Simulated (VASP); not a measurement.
# ThS (Fm-3m) in VASP: single point with PBEsol

Aim: the single point of ThS with PBEsol.

All numbers are computed with VASP 6.6.1; they aren't measurements. Logs are shortened: lines on timing, memory, paths and dates and some standing lists are left out, and cuts for length are marked.

### Step 1. The cell of the first run

The structure is cubic, space group Fm-3m (No. 225). The conventional cell has a = 5.682 Å, b = 5.682 Å, c = 5.682 Å, α = 90.00°, β = 90.00°, γ = 90.00°. Th (site symmetry m-3m) has 6 S at 2.84 Å within 3.7 Å. Within 3.7 Å of S (site symmetry m-3m) lie 6 Th at 2.84 Å.

### Step 2. Single point, PBEsol

The input, INCAR:

```
ALGO     = Normal         # electronic algorithm
EDIFF    = 1E-6           # SCF threshold, eV
ENCUT    = 500            # plane-wave cutoff, eV
GGA      = PS             # functional
GGA_COMPAT= False        
ISIF     = 2              # what is computed and relaxed
ISMEAR   = -1             # smearing method
LASPH    = True           # aspherical terms in the spheres
LCHARG   = False          # write CHGCAR
LMAXMIX  = 6              # l up to which the mixer works
LREAL    = False          # projectors in reciprocal space
LWAVE    = False          # write WAVECAR
NBANDS   = 16             # bands
NELM     = 200            # most SCF steps
PREC     = Accurate       # precision mode
SIGMA    = 0.0272         # smearing width, eV
```

The input, KPOINTS:

```
k-points
0
Gamma
  8 8 8
```

The input, POSCAR:

```
ThS
1.0
    0.0000000000      2.8410000000      2.8410000000
    2.8410000000      0.0000000000      2.8410000000
    2.8410000000      2.8410000000      0.0000000000
Th S
1 1
Direct
    0.0000000000      0.0000000000      0.0000000000
    0.5000000000      0.5000000000      0.5000000000
```

Potentials or basis: VASP PAW PBE potentials, release 64 (Th, S).

The run is started by

```
cat potpaw_PBE.64/Th/POTCAR potpaw_PBE.64/S/POTCAR > POTCAR
mpirun -np 1 vasp_std > vasp.out
```

OUTCAR:

```text
EDIFF = 1E-6
   ENCUT = 500
   GGA = PS
   ISIF = 2
   ISMEAR = -1
   LASPH = True
   LREAL = False
   NELM = 200
   PREC = Accurate

 ion  position               nearest neighbor table
   1  0.000  0.000  0.000-   2 2.84   2 2.84   2 2.84   2 2.84   2 2.84   2 2.84
   2  0.500  0.500  0.500-   1 2.84   1 2.84   1 2.84   1 2.84   1 2.84   1 2.84

  LATTYP: Found a face centered cubic cell.
 ALAT       =     5.6820000000

  Lattice vectors:

 A1 = (   0.0000000000,   2.8410000000,   2.8410000000)
 A2 = (   2.8410000000,   0.0000000000,   2.8410000000)
 A3 = (   2.8410000000,   2.8410000000,   0.0000000000)

Analysis of symmetry for initial positions (statically):
=====================================================================
 Subroutine PRICEL returns:
 Original cell was already a primitive cell.

 Routine SETGRP: Setting up the symmetry group for a
 face centered cubic supercell.

 Subroutine GETGRP returns: Found 48 space group operations
 (whereof 48 operations were pure point group operations)
 out of a pool of 48 trial point group operations.

The static configuration has the point symmetry O_h .

Analysis of symmetry for dynamics (positions and initial velocities):
=====================================================================
 Subroutine PRICEL returns:
 Original cell was already a primitive cell.

 Routine SETGRP: Setting up the symmetry group for a
 face centered cubic supercell.

 Subroutine GETGRP returns: Found 48 space group operations
 (whereof 48 operations were pure point group operations)
 out of a pool of 48 trial point group operations.

The dynamic configuration has the point symmetry O_h .

 Subroutine INISYM returns: Found 48 space group operations
 (whereof 48 operations are pure point group operations),
 and found     1 'primitive' translations

----------------------------------------------------------------------------------------

                                     Primitive cell

  volume of cell :      45.8610

  direct lattice vectors                    reciprocal lattice vectors
     0.000000000  2.841000000  2.841000000    -0.175994368  0.175994368  0.175994368
     2.841000000  0.000000000  2.841000000     0.175994368 -0.175994368  0.175994368
     2.841000000  2.841000000  0.000000000     0.175994368  0.175994368 -0.175994368

  length of vectors
     4.017780731  4.017780731  4.017780731     0.304831188  0.304831188  0.304831188

  position of ions in fractional coordinates (direct lattice)
     0.000000000  0.000000000  0.000000000
     0.500000000  0.500000000  0.500000000

  ion indices of the primitive-cell ions
   primitive index   ion index
                 1           1
                 2           2

----------------------------------------------------------------------------------------

 KPOINTS: k-points

Automatic generation of k-mesh.
 Grid dimensions read from file:
 generate k-points for:    8    8    8

 Generating k-lattice:

  Cartesian coordinates                     Fractional coordinates (reciprocal lattice)
    -0.021999296  0.021999296  0.021999296     0.125000000  0.000000000  0.000000000
     0.021999296 -0.021999296  0.021999296     0.000000000  0.125000000  0.000000000
     0.021999296  0.021999296 -0.021999296     0.000000000  0.000000000  0.125000000

  Length of vectors
     0.038103898  0.038103898  0.038103898

  Shift w.r.t. Gamma in fractional coordinates (k-lattice)
     0.000000000  0.000000000  0.000000000

 Subroutine IBZKPT returns following result:
 ===========================================

 Found     29 irreducible k-points:

 Following reciprocal coordinates:
            Coordinates               Weight
  0.000000  0.000000  0.000000      1.000000
  0.125000  0.000000  0.000000      8.000000
  0.250000  0.000000  0.000000      8.000000
  0.375000  0.000000  0.000000      8.000000
  0.500000  0.000000  0.000000      4.000000
  0.125000  0.125000  0.000000      6.000000
[... 16 lines left out ...]
  0.500000  0.250000  0.125000     48.000000
 -0.375000  0.250000  0.125000     24.000000
 [... further k-points ...]
   k-points           NKPTS =     29   k-points in BZ     NKDIM =     29   number of bands    NBANDS=     16
   number of dos      NEDOS =    301   number of ions     NIONS =      2
   total plane-waves  NPLWV =  27000
   dimension x,y,z NGX =    30 NGY =   30 NGZ =   30
   dimension x,y,z NGXF=    60 NGYF=   60 NGZF=   60
   ions per type =               1   1
   NGX,Y,Z   is equivalent  to a cutoff of  12.41, 12.41, 12.41 a.u.
   NGXF,Y,Z  is equivalent  to a cutoff of  24.83, 24.83, 24.83 a.u.
 SYSTEM =  unknown system
   PREC   = accura    normal or accurate (medium, high low for compatibility)
   ISTART =      0    job   : 0-new  1-cont  2-samecut
   ICHARG =      2    charge: 1-file 2-atom 10-const
   ISPIN  =      1    spin polarized calculation?
   LNONCOLLINEAR =      F non collinear calculations
   LSORBIT =      F    spin-orbit coupling
   LASPH  =      T    aspherical Exc in radial PAW
   ENCUT  =  500.0 eV  36.75 Ry    6.06 a.u.   7.33  7.33  7.33*2*pi/ulx,y,z
   NELM   =    200;   NELMIN=  2; NELMDL= -5     # of ELM steps
   EDIFF  = 0.1E-05   stopping-criterion for ELM
   LREAL  =      F    real-space projection
   EDIFFG = 0.1E-04   stopping-criterion for IOM
   NSW    =      0    number of steps for IOM
   IBRION =     -1    ionic relax: 0-MD 1-quasi-New 2-CG
   NFREE  =      0    steps in history (QN), initial steepest desc. (CG)
   ISIF   =      2    stress and relaxation
   ISYM   =      2    0-nonsym 1-usesym 2-fastsym
   POTIM  = 0.5000    time-step for ionic-motion
   TEBEG  =    0.0;   TEEND  =   0.0 temperature during run
   PSTRESS=    0.0 pullay stress
   NELECT =      18.0000    total number of electrons
   NUPDOWN=      -1.0000    fix difference up-down
   EMIN   =  10.00;   EMAX   =-10.00  energy-range for DOS
   EFERMI =   0.00;   METHOD = LEGACY
   ISMEAR =    -1;   SIGMA  =   0.03  broadening in eV -4-tet -1-fermi 0-gaus
   EFERMI_NEDOS =   21; number of points for ismear=-14 and -15
   IALGO  =     38    algorithm
   IMIX   =      4    mixing-type and parameters
     AMIX     =   0.40;   BMIX     =  1.00
     AMIX_MAG =   1.60;   BMIX_MAG =  1.00
  volume/ion in A,a.u.               =      22.93       154.74
  Fermi-wavevector in a.u.,A,eV,Ry     =   1.198628  2.265079 19.547615  1.436709
  Thomas-Fermi vector in A             =   2.334512
   LORBIT       =      0    0 simple, 1 ext, 2 COOP (PROOUT), +10 PAW based schemes
   GGA     = PS    functional components
   LHFCALC =     F    Hartree Fock is set to
   AEXX    =    0.0000 exact exchange contribution
   IVDW    =     0    specifies the selected vdW correction
   LEPSILON=     F    determine dielectric tensor
   LRPA    =     F    only Hartree local field effects (RPA)
 non-spin polarized calculation
  energy-cutoff  :      500.00
  volume of cell :       45.86
 maximum number of plane-waves:      1211
 NGX is ok and might be reduce to    30
   NGX = 15   NGY = 15   NGZ = 15

 number of electron      18.0000002 magnetization

 Free energy of the ion-electron system (eV)
  ---------------------------------------------------
  ext. energy  EPLUGINS =         0.00000000
  ---------------------------------------------------
  free energy    TOTEN  =       -16.36447475 eV

  energy without entropy =      -16.35780211  energy(sigma->0) =      -16.36113843

 E-fermi :   8.9170     XC(G=0): -11.1576

 val. band max:        8.9039390757   @ k =  -0.3750   0.2500   0.1250
 cond. band min:       8.9180008869   @ k =   0.5000   0.1250   0.0000
 fundamental gap:      0.0140618112
 Fermi energy:         8.9170410553

 k-point     1 :       0.0000    0.0000    0.0000
  band No.  band energies     occupation
      1     -30.9741      2.00000
      2      -8.6784      2.00000
      3      -8.6784      2.00000
      4      -8.6784      2.00000
      5      -5.9580      2.00000
      6       4.7932      2.00000
[... 8 lines left out ...]
     15       9.7013      0.00000
     16      11.6150      0.00000

 k-point     2 :       0.1250    0.0000    0.0000
  band No.  band energies     occupation
      1     -30.9646      2.00000
      2      -9.0577      2.00000
      3      -8.6915      2.00000
      4      -8.6915      2.00000
      5      -5.5119      2.00000
      6       4.2023      2.00000
[... 8 lines left out ...]
     15      10.4373      0.00000
     16      11.6222      0.00000

 k-point     3 :       0.2500    0.0000    0.0000
  band No.  band energies     occupation
      1     -30.9417      2.00000
      2      -9.7186      2.00000
      3      -8.7229      2.00000
      4      -8.7229      2.00000
      5      -4.6762      2.00000
      6       3.1135      2.00000
[... 8 lines left out ...]
     15      11.6390      0.00000
     16      11.8277      0.00000

 k-point     4 :       0.3750    0.0000    0.0000
  band No.  band energies     occupation
      1     -30.9187      2.00000
      2     -10.2178      2.00000
      3      -8.7537      2.00000
      4      -8.7537      2.00000
      5      -3.9726      2.00000
      6       2.2229      2.00000
[... 8 lines left out ...]
     15      11.6560      0.00000
     16      12.0513      0.00000
[... 324 lines left out ...]
 k-point    22 :       0.3750    0.2500    0.1250
  band No.  band energies     occupation
      1     -30.9249      2.00000
      2      -9.7775      2.00000
      3      -8.9775      2.00000
      4      -8.7897      2.00000
      5      -4.6324      2.00000
      6       2.8046      2.00000
[... 8 lines left out ...]
     15      11.4969      0.00000
     16      12.0824      0.00000

 k-point    23 :       0.5000    0.2500    0.1250
  band No.  band energies     occupation
      1     -30.9065      2.00000
      2     -10.0077      2.00000
      3      -9.0917      2.00000
      4      -8.8574      2.00000
      5      -4.4156      2.00000
      6       2.7309      2.00000
[... 8 lines left out ...]
     15      11.4248      0.00000
     16      12.2307      0.00000

 k-point    24 :      -0.3750    0.2500    0.1250
  band No.  band energies     occupation
      1     -30.8988      2.00000
      2     -10.1004      2.00000
      3      -9.1154      2.00000
      4      -8.9051      2.00000
      5      -4.3359      2.00000
      6       2.6561      2.00000
[... 8 lines left out ...]
     15      11.4133      0.00000
     16      12.1534      0.00000

 [... further k-points ...]

------------------------ aborting loop because EDIFF is reached ----------------------------------------

  FORCE on cell =-STRESS in cart. coord.  units (eV):
  Direction    XX          YY          ZZ          XY          YZ          ZX
  --------------------------------------------------------------------------------------
  -------------------------------------------------------------------------------------
  Total       -0.4717520     -0.4717520     -0.4717520     -0.0000000      0.0000000      0.0000000
  in kB      -16.4808902    -16.4808902    -16.4808902     -0.0000000      0.0000000      0.0000000
  external PRESSURE =     -16.4808902 kB  Pullay stress =       0.0000000 kB

 VOLUME and BASIS-vectors are now :
 -----------------------------------------------------------------------------
  energy-cutoff  :      500.00
  volume of cell :       45.86
      direct lattice vectors                 reciprocal lattice vectors
     0.000000000  2.841000000  2.841000000    -0.175994368  0.175994368  0.175994368
     2.841000000  0.000000000  2.841000000     0.175994368 -0.175994368  0.175994368
     2.841000000  2.841000000  0.000000000     0.175994368  0.175994368 -0.175994368

 POSITION                                       TOTAL-FORCE (eV/Angst)
 -----------------------------------------------------------------------------------
      0.00000      0.00000      0.00000        -0.000000     -0.000000     -0.000000
      2.84100      2.84100      2.84100         0.000000      0.000000      0.000000
 -----------------------------------------------------------------------------------
    total drift:                               -0.000000      0.000000      0.000000

  FREE ENERGIE OF THE ION-ELECTRON SYSTEM (eV)
  ---------------------------------------------------
  free  energy   TOTEN  =       -16.3644747488 eV

  energy  without entropy=      -16.3578021070  energy(sigma->0) =      -16.36113843
```

It took 63 s on 1 thread of Intel Xeon 8259CL, shared host; peak memory 0.19 GiB.

Results:

- Free energy: -16.3645 eV
- Pressure: -1.6 GPa
- Band gap on the k mesh: zero (bands 9 and 10 overlap by 1.10 eV)

Caveat: the PAW data sets were made with another functional, which shifts forces and pressure a little; spin-orbit coupling is left out, which moves the levels of the heavy elements.
